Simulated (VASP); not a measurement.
# EuMnSbF: interstitial N from one void to a neighbouring one, part 3 of 5

Wanted: the minimum-energy path in EuMnSbF for this move: interstitial N from one void to a neighbouring one. The start is a cell from a database of measured crystal structures.

VASP 6.6.1, plane waves and PAW; the level of theory is named at each step.

Still holding for the runs below: The data set Eu_2 holds the 4f electrons frozen in the core, so no f bands or f moments appear. The magnetic state follows from one typed start and may not be the lowest.

So far. Step 2 (Relax the host): An edge changed by 4 % against the database cell. In a metal the coarse mesh may share the blame. Step 3 (Relax the host again, on a new basis): The start already met the threshold, so nothing moved.

### Step 4. Relax the start

This step: PBE, spin-polarised from a ferromagnetic start, 4f electrons in the core; plane waves and PAW (Eu_2, Sb, Mn, F, N) (VASP 6.6.1).

System of this step: Eu4Mn4Sb4NF4. The cell holds 17 atoms: 4 Eu, 4 Sb, 4 Mn, 4 F and 1 N. Cell: a = 5.826 Å, b = 5.826 Å, c = 9.338 Å, α = 90.0°, β = 90.0°, γ = 90.0°. It derives from EuMnSbF. Nearest the centre at fractional (0.250, 0.500, 0.500): Mn10 at 1.46 Å, Mn12 at 1.49 Å, N17 at 1.87 Å, Sb7 at 2.20 Å, Sb5 at 2.21 Å, Mn11 at 3.21 Å, Mn9 at 3.22 Å, Sb8 at 3.64 Å.

A path needs two true minima; the start is relaxed with symmetry off.

INCAR

```
SYSTEM = Eu4Mn4Sb4NF4
PREC = Normal
ENCUT = 400
EDIFF = 1E-05
NELM = 120
ISMEAR = 1
SIGMA = 0.15
LREAL = Auto
ALGO = Fast
GGA = PE
NBANDS = 92
ISPIN = 2
MAGMOM = 0 0 0 0 0 0 0 0 4 4 4 4 0 0 0 0 0
LASPH = .TRUE.
LMAXMIX = 6
LORBIT = 11
LWAVE = .FALSE.
LCHARG = .FALSE.
NCORE = 3
IBRION = 2
NSW = 60
ISIF = 2
EDIFFG = -0.05
POTIM = 0.4
MAXMIX = 40
ISYM = 0
```

POSCAR

```
Eu4Mn4Sb4NF4
1.0
    4.1195781735      4.1195781735      0.0000000000
   -4.1195781735      4.1195781735      0.0000000000
    0.0000000000      0.0000000000      9.3377438453
Eu Sb Mn F N
4 4 4 4 1
Direct
    0.2528333055      0.2511555405      0.8661846674
    0.7490343638      0.7553610176      0.8664329875
    0.2501072073      0.7527140433      0.1353039352
    0.7507829800      0.2493550062      0.1356940521
    0.2478168541      0.7513922400      0.6766276199
    0.7515500818      0.2486427637      0.6770338477
    0.2474776527      0.2512737135      0.3223571946
    0.7524722456      0.7538102608      0.3244960027
    0.4888333816      0.0019957122      0.4996256653
   -0.0005062349      0.5015434430      0.5004654699
    0.0024415558     -0.0078402676      0.4991912286
    0.5065285194      0.4966111370      0.5014201790
   -0.0052483081     -0.0027528760      0.0003586835
    0.4972853095      0.4967560607     -0.0014633656
    0.4975317975     -0.0021184401     -0.0002104790
    0.0003181619      0.4998546046     -0.0010843983
    0.2536045317      0.2507219644      0.6256872073
```

KPOINTS

```
Automatic mesh
0
Monkhorst-Pack
3 3 2
0 0 0
```

Potentials, in the order of the species: Eu_2, Sb, Mn, F and N (PBE family, release 64).

Command:

```console
> mpirun -np 3 vasp_std
```

The program printed:

```text
[banner, memory and clock lines left out]
running    3 mpi-ranks, on    1 nodes
 distrk:  each k-point on    3 cores,    1 groups
 distr:  one band on    3 cores,    1 groups

 POSCAR found type information on POSCAR EuSbMnF N
 POSCAR found :  5 types and      17 ions
 LDA part: xc-table for (Slater+PW92), standard interpolation
 POSCAR, INCAR and KPOINTS ok, starting setup
 FFT: planning ... GRIDC
 FFT: planning ... GRID_SOFT
 FFT: planning ... GRID
 WAVECAR not read
 entering main loop
       N       E                     dE             d eps       ncg     rms          rms(c)
DAV:   1     0.120874200809E+04    0.12087E+04   -0.32395E+04  3408   0.956E+02
DAV:   2     0.154047968839E+03   -0.10547E+04   -0.97864E+03  4240   0.392E+02
DAV:   3    -0.858843902629E+02   -0.23993E+03   -0.22285E+03  5796   0.168E+02
DAV:   4    -0.114238587955E+03   -0.28354E+02   -0.27431E+02  5784   0.708E+01
DAV:   5    -0.115425759342E+03   -0.11872E+01   -0.11770E+01  5688   0.164E+01    0.441E+01
RMM:   6    -0.144083768078E+03   -0.28658E+02   -0.13938E+02  3856   0.607E+01    0.758E+01
RMM:   7    -0.100771200579E+03    0.43313E+02   -0.30411E+01  3821   0.330E+01    0.210E+01
RMM:   8    -0.102568811406E+03   -0.17976E+01   -0.54967E+00  3986   0.125E+01    0.136E+01
RMM:   9    -0.107605126679E+03   -0.50363E+01   -0.36466E+00  4245   0.638E+00    0.307E+01
RMM:  10    -0.102550218983E+03    0.50549E+01   -0.21263E+00  4035   0.722E+00    0.700E+00
RMM:  11    -0.102640597300E+03   -0.90378E-01   -0.54954E-01  4334   0.250E+00    0.573E+00
RMM:  12    -0.102577349215E+03    0.63248E-01   -0.18238E-01  4088   0.180E+00    0.431E+00
RMM:  13    -0.102572763165E+03    0.45860E-02   -0.10256E-01  4293   0.101E+00    0.266E+00
RMM:  14    -0.102689432927E+03   -0.11667E+00   -0.10492E-01  4028   0.120E+00    0.528E+00
RMM:  15    -0.102566109243E+03    0.12332E+00   -0.55220E-02  4008   0.106E+00    0.113E+00
RMM:  16    -0.102573072579E+03   -0.69633E-02   -0.23871E-02  4112   0.333E-01    0.921E-01
RMM:  17    -0.102575867239E+03   -0.27947E-02   -0.46569E-03  3950   0.173E-01    0.850E-01
RMM:  18    -0.102579182153E+03   -0.33149E-02   -0.19222E-03  3457   0.108E-01    0.865E-01
RMM:  19    -0.102574272756E+03    0.49094E-02   -0.10256E-03  3139   0.145E-01    0.837E-01
RMM:  20    -0.102565724796E+03    0.85480E-02   -0.61785E-03  3992   0.212E-01    0.867E-01
RMM:  21    -0.102561166661E+03    0.45581E-02   -0.27946E-03  3643   0.132E-01    0.925E-01
RMM:  22    -0.102572706950E+03   -0.11540E-01   -0.96364E-03  4412   0.290E-01    0.776E-01
RMM:  23    -0.102582817110E+03   -0.10110E-01   -0.94941E-03  4338   0.246E-01    0.857E-01
RMM:  24    -0.102578200347E+03    0.46168E-02   -0.17758E-03  3706   0.150E-01    0.789E-01
RMM:  25    -0.102574685342E+03    0.35150E-02   -0.25824E-03  4324   0.163E-01    0.711E-01
RMM:  26    -0.102570029173E+03    0.46562E-02   -0.38699E-03  4098   0.160E-01    0.676E-01
RMM:  27    -0.102571529065E+03   -0.14999E-02   -0.32974E-04  3375   0.789E-02    0.672E-01
RMM:  28    -0.102570745486E+03    0.78358E-03   -0.90410E-04  3752   0.100E-01    0.717E-01
RMM:  29    -0.102570655682E+03    0.89804E-04   -0.40240E-04  3543   0.639E-02    0.704E-01
RMM:  30    -0.102566363424E+03    0.42923E-02   -0.21830E-03  4011   0.126E-01    0.706E-01
[...]
RMM:  56    -0.102597217524E+03    0.48637E-02   -0.77432E-03  4420   0.250E-01    0.807E-01
RMM:  57    -0.102597448298E+03   -0.23077E-03   -0.15795E-03  3988   0.134E-01    0.594E-01
RMM:  58    -0.102589756266E+03    0.76920E-02   -0.14145E-02  4826   0.333E-01    0.580E-01
RMM:  59    -0.102589583804E+03    0.17246E-03   -0.95411E-04  4098   0.996E-02    0.616E-01
RMM:  60    -0.102590088041E+03   -0.50424E-03   -0.58295E-05  2988   0.449E-02    0.606E-01
RMM:  61    -0.102589848461E+03    0.23958E-03   -0.16802E-03  4012   0.118E-01    0.629E-01
RMM:  62    -0.102593506400E+03   -0.36579E-02   -0.22028E-03  4069   0.137E-01    0.495E-01
RMM:  63    -0.102597035555E+03   -0.35292E-02   -0.43534E-03  4607   0.184E-01    0.411E-01
RMM:  64    -0.102601136744E+03   -0.41012E-02   -0.67986E-03  4655   0.222E-01    0.494E-01
RMM:  65    -0.102601658505E+03   -0.52176E-03   -0.37106E-04  4081   0.811E-02    0.500E-01
RMM:  66    -0.102601885226E+03   -0.22672E-03   -0.49107E-05  2970   0.302E-02    0.512E-01
RMM:  67    -0.102601881414E+03    0.38121E-05   -0.10537E-05  2309   0.268E-02
   1 F= -.10260188E+03 E0= -.10259353E+03  d E =-.102602E+03  mag=     8.5316
 curvature:   0.00 expect dE= 0.000E+00 dE for cont linesearch  0.000E+00
 trial: gam= 0.00000 g(F)=  0.812E+00 g(S)=  0.000E+00 ort = 0.000E+00 (trialstep = 0.100E+01)
 search vector abs. value=  0.812E+00
 bond charge predicted
       N       E                     dE             d eps       ncg     rms          rms(c)
DAV:   1    -0.102481625811E+03    0.12026E+00   -0.10238E+02  3952   0.277E+01    0.575E+00
RMM:   2    -0.102252434265E+03    0.22919E+00   -0.53941E+00  4247   0.102E+01    0.107E+01
RMM:   3    -0.102921173628E+03   -0.66874E+00   -0.17184E+00  4348   0.445E+00    0.114E+01
RMM:   4    -0.101503847718E+03    0.14173E+01   -0.67187E+00  4756   0.764E+00    0.101E+01
RMM:   5    -0.917791140215E+02    0.97247E+01   -0.73813E+00  4584   0.810E+00    0.201E+01
RMM:   6    -0.966431059966E+02   -0.48640E+01   -0.79840E-01  4226   0.282E+00    0.174E+01
RMM:   7    -0.100419328713E+03   -0.37762E+01   -0.13087E+00  4496   0.278E+00    0.126E+01
RMM:   8    -0.979460840411E+02    0.24732E+01   -0.41155E-01  4214   0.175E+00    0.152E+01
RMM:   9    -0.100126751421E+03   -0.21807E+01   -0.57856E-01  4603   0.201E+00    0.131E+01
RMM:  10    -0.885868279734E+02    0.11540E+02   -0.52531E+00  4937   0.685E+00    0.244E+01
RMM:  11    -0.861794300675E+02    0.24074E+01   -0.36961E-01  4522   0.155E+00    0.266E+01
RMM:  12    -0.875072709722E+02   -0.13278E+01   -0.50311E-02  4298   0.755E-01    0.261E+01
RMM:  13    -0.880936459040E+02   -0.58637E+00   -0.14456E-02  3940   0.387E-01    0.257E+01
RMM:  14    -0.893994932870E+02   -0.13058E+01   -0.76038E-02  4166   0.749E-01    0.240E+01
RMM:  15    -0.980110128451E+02   -0.86115E+01   -0.23591E+00  4929   0.353E+00    0.168E+01
RMM:  16    -0.102610735960E+03   -0.45997E+01   -0.33275E+00  5007   0.429E+00    0.718E+00
RMM:  17    -0.103176491496E+03   -0.56576E+00   -0.12985E+00  4989   0.268E+00    0.291E+00
RMM:  18    -0.103127300537E+03    0.49191E-01   -0.97963E-01  4906   0.190E+00    0.624E+00
RMM:  19    -0.103152279036E+03   -0.24978E-01   -0.13677E-01  4598   0.580E-01    0.616E+00
RMM:  20    -0.103194872508E+03   -0.42593E-01   -0.10992E-02  4306   0.336E-01    0.600E+00
RMM:  21    -0.103225478780E+03   -0.30606E-01   -0.95309E-03  4175   0.267E-01    0.548E+00
RMM:  22    -0.103271757904E+03   -0.46279E-01   -0.44142E-02  4692   0.590E-01    0.580E+00
RMM:  23    -0.103250624986E+03    0.21133E-01   -0.22616E-01  4947   0.128E+00    0.385E+00
RMM:  24    -0.103266338648E+03   -0.15714E-01   -0.71238E-02  4854   0.730E-01    0.298E+00
RMM:  25    -0.103257504875E+03    0.88338E-02   -0.60539E-02  4846   0.629E-01    0.256E+00
RMM:  26    -0.103285692740E+03   -0.28188E-01   -0.54190E-02  4733   0.659E-01    0.229E+00
RMM:  27    -0.103275145177E+03    0.10548E-01   -0.13345E-02  4506   0.310E-01    0.206E+00
RMM:  28    -0.103269362355E+03    0.57828E-02   -0.12840E-02  4531   0.291E-01    0.191E+00
RMM:  29    -0.103271397403E+03   -0.20350E-02   -0.17206E-03  3998   0.166E-01    0.196E+00
RMM:  30    -0.103236074822E+03    0.35323E-01   -0.18993E-01  5085   0.116E+00    0.305E+00
[...]
RMM:  65    -0.103280984710E+03    0.12109E-02   -0.56130E-04  3642   0.708E-02    0.716E-01
RMM:  66    -0.103278427292E+03    0.25574E-02   -0.65617E-04  3858   0.741E-02    0.629E-01
RMM:  67    -0.103277379029E+03    0.10483E-02   -0.42051E-04  3841   0.626E-02    0.567E-01
RMM:  68    -0.103275089429E+03    0.22896E-02   -0.21917E-03  4818   0.144E-01    0.396E-01
RMM:  69    -0.103273757551E+03    0.13319E-02   -0.37188E-03  5077   0.174E-01    0.218E-01
RMM:  70    -0.103274254748E+03   -0.49720E-03   -0.38131E-04  3709   0.723E-02    0.223E-01
RMM:  71    -0.103274323146E+03   -0.68398E-04   -0.81999E-05  3115   0.554E-02    0.202E-01
RMM:  72    -0.103274390327E+03   -0.67181E-04   -0.45340E-05  2886   0.385E-02    0.187E-01
RMM:  73    -0.103274420006E+03   -0.29679E-04   -0.18104E-05  2517   0.262E-02    0.179E-01
RMM:  74    -0.103274431007E+03   -0.11001E-04   -0.20705E-05  2540   0.252E-02    0.153E-01
RMM:  75    -0.103274474764E+03   -0.43757E-04   -0.54585E-05  2942   0.328E-02    0.122E-01
RMM:  76    -0.103274480731E+03   -0.59667E-05   -0.49389E-05  2938   0.367E-02
   2 F= -.10327448E+03 E0= -.10327194E+03  d E =-.672599E+00  mag=     9.2705
[... from here on, the cycles between the ionic steps are left out ...]
   3 F= -.10380685E+03 E0= -.10380636E+03  d E =-.120497E+01  mag=     8.9752
   4 F= -.10384439E+03 E0= -.10384404E+03  d E =-.124251E+01  mag=     8.6869
   5 F= -.10413368E+03 E0= -.10413061E+03  d E =-.289283E+00  mag=     8.9263
   6 F= -.10424934E+03 E0= -.10424391E+03  d E =-.404949E+00  mag=     8.9539
   7 F= -.10436440E+03 E0= -.10435980E+03  d E =-.115061E+00  mag=     9.1999
   8 F= -.10436726E+03 E0= -.10436291E+03  d E =-.117918E+00  mag=     9.2229
   9 F= -.10441169E+03 E0= -.10440867E+03  d E =-.444274E-01  mag=     9.1321
  10 F= -.10443326E+03 E0= -.10443227E+03  d E =-.660005E-01  mag=     9.0177
  11 F= -.10445505E+03 E0= -.10445469E+03  d E =-.217881E-01  mag=     8.9031
  12 F= -.10445598E+03 E0= -.10445583E+03  d E =-.227238E-01  mag=     8.8734
  13 F= -.10446267E+03 E0= -.10446314E+03  d E =-.668109E-02  mag=     8.8719
  14 F= -.10446319E+03 E0= -.10446388E+03  d E =-.720638E-02  mag=     8.8706
  15 F= -.10446728E+03 E0= -.10446837E+03  d E =-.409077E-02  mag=     8.8469
  16 F= -.10446734E+03 E0= -.10446860E+03  d E =-.414564E-02  mag=     8.8324
 curvature:  -2.59 expect dE=-0.244E-02 dE for cont linesearch -0.171E-04
 trial: gam= 0.31331 g(F)=  0.940E-03 g(S)=  0.000E+00 ort =-0.178E-03 (trialstep = 0.260E+01)
 search vector abs. value=  0.130E-02
 bond charge predicted
       N       E                     dE             d eps       ncg     rms          rms(c)
DAV:   1    -0.104463112641E+03    0.42247E-02   -0.72444E-01  4676   0.314E+00    0.426E-01
RMM:   2    -0.104467827843E+03   -0.47152E-02   -0.32742E-02  4323   0.794E-01    0.200E-01
RMM:   3    -0.104468851879E+03   -0.10240E-02   -0.81538E-03  4682   0.309E-01    0.145E-01
RMM:   4    -0.104468752720E+03    0.99159E-04   -0.61865E-04  4214   0.107E-01    0.897E-02
RMM:   5    -0.104468709544E+03    0.43176E-04   -0.13907E-04  3391   0.595E-02    0.732E-02
RMM:   6    -0.104468676140E+03    0.33405E-04   -0.85980E-05  3103   0.482E-02    0.441E-02
RMM:   7    -0.104468672499E+03    0.36407E-05   -0.34038E-05  2703   0.316E-02
  17 F= -.10446867E+03 E0= -.10446980E+03  d E =-.133638E-02  mag=     8.8501
 trial-energy change:   -0.001336  1 .order   -0.001374   -0.002296   -0.000453
 step:   3.2347(harm=  3.2347)  dis= 0.00877  next Energy=  -104.468766 (dE=-0.143E-02)
 reached required accuracy - stopping structural energy minimisation
```

Elapsed: 28 min, on 3 MPI ranks of Intel Xeon Platinum 8259CL at 2.50GHz (Skylake/Cascade Lake), shared host; peak memory 0.68 GiB; 83 min of CPU time.

From OUTCAR (step 4):

```text
 Found      9 irreducible k-points:

   k-points           NKPTS =      9   k-points in BZ     NKDIM =      9   number of bands    NBANDS=     92

   dimension x,y,z NGX =    30 NGY =   30 NGZ =   48
   dimension x,y,z NGXF=    60 NGYF=   60 NGZF=   96

   ENCUT  =  400.0 eV  29.40 Ry    5.42 a.u.   9.50  9.50 15.23*2*pi/ulx,y,z

   NELECT =     113.0000    total number of electrons

 E-fermi :   5.5080

 spin component 1
 k-point     1 :       0.0000    0.0000    0.2500
  band No.  band energies     occupation
    ...
     57       4.3861      1.00000
     58       4.4238      1.00000
     59       4.5976      1.00000
     60       5.0368      1.00004
     61       5.0703      1.00015
     62       5.6454     -0.01415
     63       5.6612     -0.02723
     64       6.8243     -0.00000
     65       6.8949     -0.00000
     66       7.1058     -0.00000
    ...

 k-point     2 :       0.3333    0.0000    0.2500
  band No.  band energies     occupation
    ...
     57       4.4706      1.00000
     58       4.6143      1.00000
     59       4.7456      1.00000
     60       5.1362      1.00128
     61       5.2340      1.01343
     62       5.5636      0.20897
     63       5.7367     -0.02652
     64       5.8649     -0.00195
     65       6.1779     -0.00000
     66       6.9263     -0.00000
    ...

 k-point     3 :       0.0000    0.3333    0.2500
  band No.  band energies     occupation
    ...
     57       4.4803      1.00000
     58       4.6256      1.00000
     59       4.7613      1.00000
     60       5.1372      1.00131
     61       5.2464      1.01668
     62       5.5524      0.26107
     63       5.7490     -0.02275
     64       5.8584     -0.00233
     65       6.1657     -0.00000
     66       6.8699     -0.00000
    ...

 k-point     4 :      -0.3333    0.0000    0.2500
  band No.  band energies     occupation
    ...
     57       4.4805      1.00000
     58       4.6253      1.00000
     59       4.7611      1.00000
     60       5.1353      1.00124
     61       5.2481      1.01716
     62       5.5531      0.25752
     63       5.7480     -0.02306
     64       5.8592     -0.00228
     65       6.1656     -0.00000
     66       6.8702     -0.00000
    ...

  Total       -4.7507127     -4.3932127     -4.5668619     -0.0119496     -0.0331620      0.2786682
  in kB      -24.0155149    -22.2083025    -23.0861233     -0.0604067     -0.1676387      1.4087066
  external PRESSURE =     -23.1033136 kB  Pullay stress =       0.0000000 kB

  energy-cutoff  :      400.00
  volume of cell :      316.94
      direct lattice vectors                 reciprocal lattice vectors
     4.119578173  4.119578173  0.000000000     0.121371650  0.121371650  0.000000000
    -4.119578173  4.119578173  0.000000000    -0.121371650  0.121371650  0.000000000
     0.000000000  0.000000000  9.337743845     0.000000000  0.000000000  0.107092250

 POSITION                                       TOTAL-FORCE (eV/Angst)
 -----------------------------------------------------------------------------------
     -0.01405      2.05725      8.01939         0.005518      0.004155      0.000194
     -0.01581      6.17716      8.06870        -0.005391      0.000694     -0.028330
     -2.07506      4.11870      1.22715        -0.003655     -0.009152     -0.005587
      2.04479      4.11716      1.22724        -0.004905      0.008519     -0.006795
     -2.06380      4.08459      6.38146        -0.001442      0.008923      0.004511
      2.05585      4.15104      6.38068         0.003805     -0.022319      0.012836
     -0.05521      2.05918      2.75189         0.007562     -0.001571      0.012974
      0.05542      6.17387      3.29921         0.014632      0.017596      0.028125
      1.85935      2.05752      4.75088        -0.006714     -0.001256      0.020816
     -1.77365      2.05748      4.79286        -0.003077      0.003080      0.009613
     -0.00545      0.25026      4.74452         0.014215     -0.008345     -0.007949
     -0.00485      3.86514      4.74724         0.007816      0.009070     -0.014228
     -0.01099      8.20467      9.33391        -0.009371     -0.014918     -0.008508
     -0.01100      4.14989      9.33331        -0.008577      0.014744     -0.007072
     -2.04322      6.17752      0.00497        -0.001511      0.000664     -0.012542
      2.01095      6.17746      9.32815        -0.023999     -0.000254     -0.000044
      0.02360      2.05847      5.51339         0.015094     -0.009629      0.001987
 -----------------------------------------------------------------------------------
    total drift:                               -0.015641     -0.013574     -0.040540

  FREE ENERGIE OF THE ION-ELECTRON SYSTEM (eV)
  ---------------------------------------------------
  free  energy   TOTEN  =      -104.4686724991 eV

  energy  without entropy=     -104.4720652526  energy(sigma->0) =     -104.46980342

 total charge
# of ion       s       p       d       tot
------------------------------------------
    1        0.245   6.626   0.791   7.663
    2        0.256   6.644   0.759   7.658
    3        0.249   6.614   0.725   7.588
    4        0.249   6.614   0.725   7.588
    5        1.126   1.400   0.038   2.564
    6        1.126   1.400   0.038   2.564
    7        1.130   1.386   0.031   2.547
    8        1.116   1.355   0.029   2.499
    9        0.294   0.328   5.086   5.708
   10        0.306   0.355   5.178   5.840
   11        0.302   0.346   5.097   5.745
   12        0.302   0.347   5.099   5.748
   13        1.773   4.399   0.000   6.172
   14        1.773   4.399   0.000   6.172
   15        1.772   4.400   0.000   6.172
   16        1.772   4.399   0.000   6.172
   17        1.286   2.354   0.000   3.639
--------------------------------------------------
tot         15.077  53.368  23.595  92.039

 magnetization (x)
# of ion       s       p       d       tot
------------------------------------------
    1        0.002  -0.001   0.007   0.009
    2       -0.001  -0.016  -0.017  -0.034
    3        0.000  -0.006  -0.005  -0.011
    4        0.000  -0.006  -0.005  -0.011
    5       -0.004  -0.081   0.006  -0.079
    6       -0.004  -0.081   0.006  -0.079
    7       -0.002  -0.074   0.003  -0.073
    8       -0.004  -0.073   0.006  -0.072
    9        0.022   0.022   2.828   2.872
   10        0.006   0.006   0.588   0.600
   11        0.024   0.028   2.656   2.708
   12        0.024   0.028   2.647   2.700
   13        0.000  -0.001   0.000  -0.000
   14        0.000  -0.001   0.000  -0.000
   15        0.000   0.001   0.000   0.002
   16        0.000  -0.000   0.000  -0.000
   17        0.002  -0.041   0.000  -0.040
--------------------------------------------------
tot          0.067  -0.294   8.718   8.490

[... 1 part as in an earlier step ...]

[... 11 further parts left out ...]
```

CONTCAR:

```
Eu4Mn4Sb4NF4
   1.00000000000000
     4.1195781734999999    4.1195781734999999    0.0000000000000000
    -4.1195781734999999    4.1195781734999999    0.0000000000000000
     0.0000000000000000    0.0000000000000000    9.3377438453000003
  Eu              Sb              Mn              F               N
     4     4     4     4     1
Direct
     0.2479859314379895    0.2513966001707079    0.8588145172419568
     0.7478132768294130    0.7516509730412440    0.8640950107659967
     0.2480401187453514    0.7517475201437569    0.1314179879018058
     0.7478863047083429    0.2515270860956429    0.1314275471482683
     0.2452666004571243    0.7462391275466030    0.6834052443620354
     0.7533408006275703    0.2542963913985598    0.6833210053957923
     0.2432259261017623    0.2566269980250102    0.2947060452041031
     0.7560591349046624    0.7426065589419490    0.3533199957097622
     0.4753975852502925    0.0240516615582759    0.5087825348053395
     0.0344490993278190    0.4649899937709381    0.5132777434311634
     0.0297129128490926    0.0310364748777828    0.5081008222219979
     0.4685302791501165    0.4697076988579520    0.5083925382077852
     0.9944801388688227    0.9971485706067511    0.9995889961306388
     0.5023438482299785    0.5050149960257615    0.9995246408812533
     0.5017867952611814    0.9977642231855282    0.0005325604114353
     0.9938401380268329    0.5056962113600380    0.9989724234130642
     0.2527045144236386    0.2469748381935065    0.5904408845675919
```

[end of part 3 of 5]

[Lines on the potential files, build, host, timing and source positions are cut from VASP's logs without a mark.]

[Logs are printed without paths, hosts, clocks, repeated set-up lines and the standing remarks that a program may print on its own settings, such as how far it seeks lower states.]

[Hosts, paths, dates, database ids (printed as entryN), source tags and the programs' standing remarks are cut or masked in the printed files.]

[Runs that stopped without an error message from VASP are left out.]
